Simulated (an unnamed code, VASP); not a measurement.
# ZrSiS in two plane-wave programs

One calculation is typed for both programs; each brings its own data sets and cutoff. How far apart do they land?

Method: plane waves, with VASP 6.6.1 beside it; single point at PBEsol and zone-centre phonons at PBE, in the unnamed code.

## (1) The starting structure

The structure is tetragonal, space group P4/nmm (No. 129). The conventional cell has a = 3.544 Å, b = 3.544 Å, c = 8.055 Å, α = 90.00°, β = 90.00°, γ = 90.00°. Zr has 5 S at 2.65 to 2.82 Å and 4 Si at 2.82 Å nearest. S has 5 Zr at 2.65 to 2.82 Å nearest. Nearest to Si lie 4 Si at 2.51 Å and 4 Zr at 2.82 Å. Farther neighbours and most contacts between anions are not listed.

Structure file:

```cif
data_structure
_symmetry_space_group_name_H-M 'P 1'
_symmetry_Int_Tables_number 1
_cell_length_a 3.5440
_cell_length_b 3.5440
_cell_length_c 8.0550
_cell_angle_alpha 90.000
_cell_angle_beta 90.000
_cell_angle_gamma 90.000
_cell_volume 101.17
loop_
_atom_site_label
_atom_site_type_symbol
_atom_site_fract_x
_atom_site_fract_y
_atom_site_fract_z
_atom_site_occupancy
Zr1 Zr 0.50000 0.00000 0.72750 1
Zr2 Zr 0.00000 0.50000 0.27250 1
S3 S 0.50000 0.00000 0.37800 1
S4 S 0.00000 0.50000 0.62200 1
Si5 Si 0.50000 0.50000 0.00000 1
Si6 Si 0.00000 0.00000 0.00000 1
```

## (2) VASP: single point, PBEsol

A single point gives forces, pressure and levels at one fixed geometry, so differences don't come from the geometry; what else differs is listed under the comparison.

Lines of VASP's logs that name or quote its potential files are left out.

INCAR reads:

```
SYSTEM = ZrSiS
PREC = Accurate
ENCUT = 400
EDIFF = 1E-05
NELM = 100
ISMEAR = 0
SIGMA = 0.05
LREAL = .FALSE.
ALGO = Normal
GGA = PS
NBANDS = 28
LASPH = .TRUE.
LORBIT = 11
LWAVE = .FALSE.
LCHARG = .FALSE.
KPAR = 8
```

POSCAR reads:

```
ZrSiS
1.0
    3.5440000000      0.0000000000      0.0000000000
    0.0000000000      3.5440000000      0.0000000000
    0.0000000000      0.0000000000      8.0550000000
Zr S Si
2 2 2
Direct
    0.5000000000      0.0000000000      0.7275000000
    0.0000000000      0.5000000000      0.2725000000
    0.5000000000      0.0000000000      0.3780000000
    0.0000000000      0.5000000000      0.6220000000
    0.5000000000      0.5000000000      0.0000000000
    0.0000000000      0.0000000000      0.0000000000
```

KPOINTS reads:

```
Automatic mesh
0
Gamma
6 6 4
0 0 0
```

The projector-augmented-wave data sets are Zr_sv, S and Si (PBE family, release 64).

Run with:

```sh
$ mpirun -np 8 vasp_std
```

Numbers of over 12 decimals in the logs are rounded to 6 here.

Output:

```text
[banner, memory and clock lines left out]
running    8 mpi-ranks, on    1 nodes
 distrk:  each k-point on    1 cores,    8 groups
 distr:  one band on    1 cores,    1 groups

 POSCAR found type information on POSCAR ZrS Si
 POSCAR found :  3 types and       6 ions
|                                                                             |
|           W    W    AA    RRRRR   N    N  II  N    N   GGGG   !!!           |
|           W    W   A  A   R    R  NN   N  II  NN   N  G    G  !!!           |
|           W    W  A    A  R    R  N N  N  II  N N  N  G       !!!           |
|           W WW W  AAAAAA  RRRRR   N  N N  II  N  N N  G  GGG   !            |
|           WW  WW  A    A  R   R   N   NN  II  N   NN  G    G                |
|           W    W  A    A  R    R  N    N  II  N    N   GGGG   !!!           |
|                                                                             |
|     For optimal performance we recommend to set                             |
|       NCORE = 2 up to number-of-cores-per-socket                            |
|     NCORE specifies how many cores store one orbital (NPAR=cpu/NCORE).      |
|     This setting can greatly improve the performance of VASP for DFT.       |
|     The default, NCORE=1 might be grossly inefficient on modern             |
|     multi-core architectures or massively parallel machines. Do your        |
|     Unfortunately you need to use the default for GW and RPA                |
|     calculations (for HF NCORE is supported but not extensively tested      |
|     yet).                                                                   |
|                                                                             |

|                                                                             |
|               ----> ADVICE to this user running VASP <----                  |
|                                                                             |
|     You enforced a specific xc type in the INCAR file but a different       |
|     [... a line on the potential file left out ...]
|     I HOPE YOU KNOW WHAT YOU ARE DOING!                                     |
|                                                                             |

 LDA part: xc-table for (Slater+PW92), standard interpolation
 POSCAR, INCAR and KPOINTS ok, starting setup
 FFT: planning ... GRIDC
 FFT: planning ... GRID_SOFT
 FFT: planning ... GRID
 WAVECAR not read
 entering main loop
       N       E                     dE             d eps       ncg     rms          rms(c)
DAV:   1     0.278718467851E+03    0.27872E+03   -0.19189E+04  1688   0.121E+03
DAV:   2    -0.254036574998E+02   -0.30412E+03   -0.29695E+03  2088   0.332E+02
DAV:   3    -0.480523822810E+02   -0.22649E+02   -0.22486E+02  2780   0.728E+01
DAV:   4    -0.493188996043E+02   -0.12665E+01   -0.12649E+01  2412   0.161E+01
DAV:   5    -0.493664095513E+02   -0.47510E-01   -0.47502E-01  2468   0.264E+00    0.232E+01
DAV:   6    -0.464490382410E+02    0.29174E+01   -0.12629E+01  2000   0.158E+01    0.102E+01
DAV:   7    -0.464539613011E+02   -0.49231E-02   -0.10341E+00  2592   0.433E+00    0.444E+00
DAV:   8    -0.464374170876E+02    0.16544E-01   -0.79957E-02  2132   0.150E+00    0.418E-01
DAV:   9    -0.464364385393E+02    0.97855E-03   -0.10392E-02  2472   0.448E-01    0.230E-01
DAV:  10    -0.464364924561E+02   -0.53917E-04   -0.13308E-03  2156   0.251E-01    0.578E-02
DAV:  11    -0.464364998463E+02   -0.73902E-05   -0.92258E-05  2256   0.630E-02
   1 F= -.46436500E+02 E0= -.46436276E+02  d E =-.446716E-03
```

Parts of OUTCAR (step 2):

```text
ion  position               nearest neighbor table
   1  0.500  0.000  0.727-   4 2.65   4 2.65   4 2.65   4 2.65   3 2.82   5 2.82   6 2.82   6 2.82
                             5 2.82
   2  0.000  0.500  0.273-   3 2.65   3 2.65   3 2.65   3 2.65   4 2.82   6 2.82   6 2.82   5 2.82
                             5 2.82
   3  0.500  0.000  0.378-   2 2.65   2 2.65   2 2.65   2 2.65   1 2.82
   4  0.000  0.500  0.622-   1 2.65   1 2.65   1 2.65   1 2.65   2 2.82
   5  0.500  0.500  0.000-   6 2.51   6 2.51   6 2.51   6 2.51   2 2.82   2 2.82   1 2.82   1 2.82

  LATTYP: Found a simple tetragonal cell.
 ALAT       =     3.5440000000
 C/A-ratio  =     2.2728555305

 Subroutine GETGRP returns: Found 16 space group operations
 (whereof  8 operations were pure point group operations)

The static configuration has the point symmetry D_2d.
 The point group associated with its full space group is D_4h.

 Found     30 irreducible k-points:

   k-points           NKPTS =     30   k-points in BZ     NKDIM =     30   number of bands    NBANDS=     28

   dimension x,y,z NGX =    24 NGY =   24 NGZ =   54
   dimension x,y,z NGXF=    48 NGYF=   48 NGZF=  108

   ENCUT  =  400.0 eV  29.40 Ry    5.42 a.u.   5.78  5.78 13.14*2*pi/ulx,y,z

   NELECT =      44.0000    total number of electrons

 k-points in reciprocal lattice and weights: Automatic mesh
   0.00000000  0.00000000  0.00000000       0.007
   0.16666667  0.00000000  0.00000000       0.028
   0.33333333  0.00000000  0.00000000       0.028
   0.50000000  0.00000000  0.00000000       0.014
   0.16666667  0.16666667  0.00000000       0.028
   0.33333333  0.16666667  0.00000000       0.056
   0.50000000  0.16666667  0.00000000       0.028
   0.33333333  0.33333333  0.00000000       0.028
   0.50000000  0.33333333  0.00000000       0.028
[...]
0.50000000  0.33333333  0.50000000       0.028
   0.50000000  0.50000000  0.50000000       0.007

 average (electrostatic) potential at core
       1 -74.2693       2 -74.2693       3 -82.5572       4 -82.5572       5 -79.2909
       6 -79.2909

 E-fermi :   9.8146

 k-point     1 :       0.0000    0.0000    0.0000
  band No.  band energies     occupation
    ...
     18       7.2943      2.00000
     19       7.5113      2.00000
     20       7.6355      2.00000
     21       7.6355      2.00000
     22       8.5873      2.00000
     23      10.0649      0.00000
     24      10.5202      0.00000
     25      11.0112      0.00000
     26      11.0332      0.00000
     27      11.0332      0.00000
    ...

 k-point     2 :       0.1667    0.0000    0.0000
  band No.  band energies     occupation
    ...
     18       7.0389      2.00000
     19       7.4299      2.00000
     20       8.0700      2.00000
     21       8.3001      2.00000
     22       8.7027      2.00000
     23      10.4095      0.00000
     24      10.5053      0.00000
     25      10.5492      0.00000
     26      11.3717      0.00000
     27      11.8510      0.00000
    ...

 k-point     3 :       0.3333    0.0000    0.0000
  band No.  band energies     occupation
    ...
     18       6.2804      2.00000
     19       8.0600      2.00000
     20       8.2467      2.00000
     21       8.3271      2.00000
     22       9.4051      2.00000
     23      10.2980      0.00000
     24      10.6824      0.00000
     25      11.2137      0.00000
     26      11.8143      0.00000
     27      11.9172      0.00000
    ...

  Total       -1.3805791     -1.3805791     -1.7011670      0.0000000     -0.0000000      0.0000000
  in kB      -21.8634605    -21.8634605    -26.9404323      0.0000000     -0.0000000      0.0000000
  external PRESSURE =     -23.5557844 kB  Pullay stress =       0.0000000 kB

  energy-cutoff  :      400.00
  volume of cell :      101.17
      direct lattice vectors                 reciprocal lattice vectors
     3.544000000  0.000000000  0.000000000     0.282167043  0.000000000  0.000000000
     0.000000000  3.544000000  0.000000000     0.000000000  0.282167043  0.000000000
     0.000000000  0.000000000  8.055000000     0.000000000  0.000000000  0.124146493

 POSITION                                       TOTAL-FORCE (eV/Angst)
 -----------------------------------------------------------------------------------
      1.77200      0.00000      5.86001         0.000000      0.000000      0.231914
      0.00000      1.77200      2.19499         0.000000     -0.000000     -0.231914
      1.77200      0.00000      3.04479         0.000000      0.000000      0.081318
      0.00000      1.77200      5.01021         0.000000     -0.000000     -0.081318
      1.77200      1.77200      0.00000        -0.000000      0.000000      0.000000
      0.00000      0.00000      0.00000         0.000000      0.000000      0.000000
 -----------------------------------------------------------------------------------
    total drift:                                0.000000      0.000000     -0.000000

  FREE ENERGIE OF THE ION-ELECTRON SYSTEM (eV)
  ---------------------------------------------------
  free  energy   TOTEN  =       -46.4364998463 eV

  energy  without entropy=      -46.4360531307  energy(sigma->0) =      -46.43627649

 total charge
# of ion       s       p       d       tot
------------------------------------------
    1        2.150   5.989   1.646   9.784
    2        2.150   5.989   1.646   9.784
    3        1.320   2.416   0.000   3.735
    4        1.320   2.416   0.000   3.735
    5        0.751   0.916   0.000   1.668
    6        0.751   0.916   0.000   1.668
--------------------------------------------------
tot          8.441  18.642   3.291  30.375

[... 3 further parts left out ...]
```

The run ends at a pressure of -2.36 GPa, with forces up to 0.23 eV/Å.

## (3) the unnamed code: single point, PBEsol

The unnamed code runs on its default PAW (the set named soft_2) files.

The same cell, functional, mesh and smearing now go to the unnamed code, which takes its cutoff from its data sets.

input.yaml reads:

```yaml
crystal:
  lattice:
    - [3.544, 0.0, 0.0]
    - [0.0, 3.544, 0.0]
    - [0.0, 0.0, 8.055]
  atoms:
    - { symbol: Zr, position: [0.5, 0.0, 0.7275] }
    - { symbol: Zr, position: [0.0, 0.5, 0.2725] }
    - { symbol: S, position: [0.5, 0.0, 0.378] }
    - { symbol: S, position: [0.0, 0.5, 0.622] }
    - { symbol: Si, position: [0.5, 0.5, 0.0] }
    - { symbol: Si, position: [0.0, 0.0, 0.0] }
hamiltonian:
  xc: pbesol
  pseudopotentials: { kind: paw }
kpoints:
  mp_grid: { grid: [6, 6, 4] }
scf:
  occupations: { method: gaussian, width: 0.05 }
  n_extra_bands: 5
output:
  forces: true
  stress: true
  eigenvalues: true
  write_density: true
  write_potential: true
  elf: true
  volumetric_format: npy
```

Run with:

```sh
$ dft run input.yaml --threads 4 --pin off --max-ram 9216MiB --backend cpu --events-out ev --progress --plain --runs-dir out
```

Output:

```text
scf.n_extra_bands = 5 over 22 filled bands (N_el = 44.0): the run solves 27 bands
Engine: dft, aarch64-unknown-linux-gnu
Pseudopotentials: kind: paw
Pseudopotential: Zr, paw, valence charge 12, recommended cutoff 420 eV (normal), Zr.paw
Pseudopotential: S, paw, valence charge 6, recommended cutoff 420 eV (normal), S.paw
Pseudopotential: Si, paw, valence charge 4, recommended cutoff 420 eV (normal), Si.paw
Functional definition: PBEsol
  exchange = pbesol_x
  correlation = pbesol_c
Crystal: 6 atoms, lattice volume = 101.170 Å³
Basis set: ecut = 420 eV, 1959 PW (Γ), exchange–correlation on 48×48×108 points (8 copies of the dense FFT grid, shifted against one another)
Bands: 27, of which v1, the nominal top of the filled ones, is band 22 counted from 1 (21 counted from 0)
Symmetry: 16 space group operations
Space group: P4/nmm (ITA 129), of the structure as read, at distance tolerance 4.7e-5 Å
k-points: 30 of 144
Non-local potential: Zr, projectors of the file, l = 0: 3, l = 1: 2, l = 2: 2, l = 3: 2
Non-local potential: S, projectors of the file, l = 0: 2, l = 1: 2, l = 2: 2
Non-local potential: Si, projectors of the file, l = 0: 2, l = 1: 2, l = 2: 2
PAW form: soft (Blöchl's): semilocal exchange-correlation on the pseudo side does not see the compensation charge
PAW frozen core: Zr, regenerated for the run's functional, and the local potential with it (the file was generated under x = pbe(κ = 0.804, μ = 0.219515), c = pbe(β = 0.066725))
PAW frozen core: S, regenerated for the run's functional, and the local potential with it (the file was generated under x = pbe(κ = 0.804, μ = 0.219515), c = pbe(β = 0.066725))
PAW frozen core: Si, regenerated for the run's functional, and the local potential with it (the file was generated under x = pbe(κ = 0.804, μ = 0.219515), c = pbe(β = 0.066725))
PAW one-centre angular grid: Zr, 590 points (default); XC on 64 Gauss nodes
PAW one-centre angular grid: S, 110 points (default); XC on 64 Gauss nodes
PAW one-centre angular grid: Si, 110 points (default); XC on 64 Gauss nodes
Initial density: superposition of atomic densities (neutral atoms: chi_scale 0, normalization atom), corrected by the library's trained network
Initial wavefunctions: pseudopotential atomic-orbital guess
Functional: x = pbesol(κ = 0.804, μ = 0.123457), c = pbesol(β = 0.046)
SCF iter   1: F=—  HF=-11278.098521 eV  |F-HF|=—  |Δ(HF+E_count)|=         —  Δρ=5.64e-3  dr2=4.75e-2  ethr=1.77e-3  ⟨swp⟩=5.9  Hψ=3832  notcnv=0
preconditioner: auto → Resta (q_TF=auto, 2.375 Å⁻¹)  ε∞=7.9  [insulator: Δε(μ)=0.132 eV  Ē_g=7.446 eV  σ=0.050 eV  W_gap=0.94  n_scr=26 (ndim 8)  ℏωp=19.5 eV  f_vac=0.000  D(μ)=0.23/eV (n_scr^D=0)  ε∞_Penn≈7.9]
SCF iter   2: F=—  HF=-11278.091277 eV  |F-HF|=—  |Δ(HF+E_count)|=   7.24e-3  Δρ=2.53e-3  dr2=4.43e-3  ethr=1.08e-4  ⟨swp⟩=2.5  Hψ=1407  notcnv=0  defer=9
SCF iter   3: F=—  HF=-11278.091605 eV  |F-HF|=—  |Δ(HF+E_count)|=   3.28e-4  Δρ=9.09e-4  dr2=5.71e-4  ethr=1.01e-5  ⟨swp⟩=2.8  Hψ=1264  notcnv=0  defer=10
SCF iter   4: F=—  HF=-11278.091679 eV  |F-HF|=—  |Δ(HF+E_count)|=   7.44e-5  Δρ=1.07e-4  dr2=8.54e-6  ethr=1.30e-6  ⟨swp⟩=3.0  Hψ=1459  notcnv=0  defer=10
SCF iter   5: F=—  HF=-11278.091839 eV  |F-HF|=—  |Δ(HF+E_count)|=   1.60e-4  Δρ=3.09e-5  dr2=7.75e-7  ethr=1.94e-8  ⟨swp⟩=2.1  Hψ=1142  notcnv=0  defer=10
SCF iter   6: F=-11278.091840 eV  HF=-11278.091840 eV  |F-HF|=4.06e-9  |Δ(HF+E_count)|=   1.98e-7  Δρ=5.41e-6  dr2=2.66e-8  ethr=2.27e-10  ⟨swp⟩=11.8  Hψ=5851  notcnv=0
SCF 1 converged in 6 iterations: F = -11278.091840 eV  dr2 = 2.66e-8
  greatest PAW one-centre occupation: 0.996 electrons in one spin orbital (limit 2), on the Zr atom at site 1 (counted from 0), in its partial waves of l = 0
SCF converged after 6 iterations
Free energy (F): -11278.091840 eV
Harris-Foulkes:  -11278.091840 eV  (|F-HF|=4.06e-9)
Internal energy: -11278.091397 eV  (E = F + TS)
E sigma→0 (E₀):  -11278.091618 eV
Entropy (-TS):   -0.000442 eV (-0.074 meV/atom)
Fermi energy:    12.741796 eV
--- Per-component energies (eV) ---
  E_band       = -128.913132
  E_kinetic    = 968.450189
  E_local      = -1612.001107  (includes V_loc(G=0)·N_el)
  E_nonlocal   = 269.107521
  E_hartree    = 540.014922
  E_xc         = -628.789965
  E_vxc        = -657.463893  (∫ρ·V_xc dr)
  E_paw        = -7965.709627  (= ΣΔE_a)
  E_vpaw       = -177.038310  (= ΣTr[D̂ρ^β])
  E_aug_tail   = 0.000061  (compensation charges beyond the density's cutoff)
  E_ewald      = -2849.681852
  E_core_change = 0.518461  (= ΣΔE_core)
  E_smearing   = -0.000442  (= −TS)
  E_closure    = -0.000000  (closes the sum)
  Σ components = -11278.091840   (vs F -11278.091840, Δ=0.00e0)
--- Forces (eV/Å), atoms counted from 1 ---
  atom   1  Zr     0.00000000     0.00000000     0.22992398
  atom   2  Zr     0.00000000     0.00000000    -0.22992398
  atom   3  S      0.00000000     0.00000000     0.07902148
  atom   4  S      0.00000000     0.00000000    -0.07902148
  atom   5  Si     0.00000000     0.00000000    -0.00000000
  atom   6  Si     0.00000000     0.00000000    -0.00000000
  max |Σ_I F_I| component: 2.95e-17 eV/Å
--- Stress (GPa, compression-positive) ---
       -2.259474       0.000000       0.000000
        0.000000      -2.259474       0.000000
        0.000000       0.000000      -2.774494
  P = ⅓ Tr σ = -2.4311 GPa (-24.311 kbar)
--- Band table (eV; the first three rows and the last of 30) ---
  k-point 0: bands = [... 18 lower, 10.4400, 10.5657, 10.5657, 11.5203, 12.9932, 13.4372, 13.9311, 13.9621, ... 1 higher]
  k-point 1: bands = [... 18 lower, 10.3055, 10.5980, 10.5980, 10.8687, 13.2767, 13.6522, 13.9566, 14.0623, ... 1 higher]
  k-point 2: bands = [... 18 lower, 10.0968, 10.1473, 10.6222, 10.6222, 13.8911, 13.9890, 13.9940, 14.1046, ... 1 higher]
  k-point 29: bands = [... 18 lower, 9.0340, 9.0340, 10.5191, 10.5191, 13.9296, 13.9296, 15.6268, 15.6268, ... 1 higher]
```

The job ended after 1.9 s (4 threads of Arm Neoverse V1, shared host; peak memory 0.44 GiB).

The run ends at a pressure of -2.43 GPa, with forces up to 0.23 eV/Å.

## (4) Comparison

Known differences besides the PAW data sets themselves: the cutoff is 420 eV in the unnamed code and 400 eV in VASP; the unnamed code makes its cores anew for this functional, VASP keeps those of its PBE data sets. Total energies have different zeros and are not compared.

Both answers:

```csv
quantity,unnamed code,VASP,difference
pressure (GPa),-2.43,-2.36,-0.08
```

Forces (eV/Å; atoms numbered as in POSCAR):

```csv
atom,"unnamed code x, y, z","VASP x, y, z"
Zr1,"0.000, 0.000, 0.230","0.000, 0.000, 0.232"
Zr2,"0.000, 0.000, -0.230","0.000, 0.000, -0.232"
S3,"0.000, 0.000, 0.079","0.000, 0.000, 0.081"
S4,"0.000, 0.000, -0.079","0.000, 0.000, -0.081"
Si5,"0.000, 0.000, 0.000","0.000, 0.000, 0.000"
Si6,"0.000, 0.000, 0.000","0.000, 0.000, 0.000"
```

The forces differ by 1.0 meV/Å r.m.s., which is 1.2 % of the r.m.s. force of 0.08 eV/Å (both taken over all components). The unnamed code's pressure holds a Pulay correction of 0.03 GPa; VASP's holds none.

## (5) Looking for the cause

An all-electron run, which needs no data sets, serves as referee.

```csv
run,r.m.s. force difference (meV/Å)
as above,1.0
The unnamed code's all-electron LAPW method,0.64
```

The further unnamed-code run took 14 s on 4 threads of Arm Neoverse V1, shared host.

[end of part 1 of 2]

[Lines on the potential files, build, host, timing and source positions are cut from VASP's logs without a mark.]

[Logs are printed without paths, hosts, clocks, repeated set-up lines and the standing remarks that a program may print on its own settings, such as how far it seeks lower states.]

[Hosts, paths, dates, database ids (printed as entryN), source tags and the programs' standing remarks are cut or masked in the printed files.]
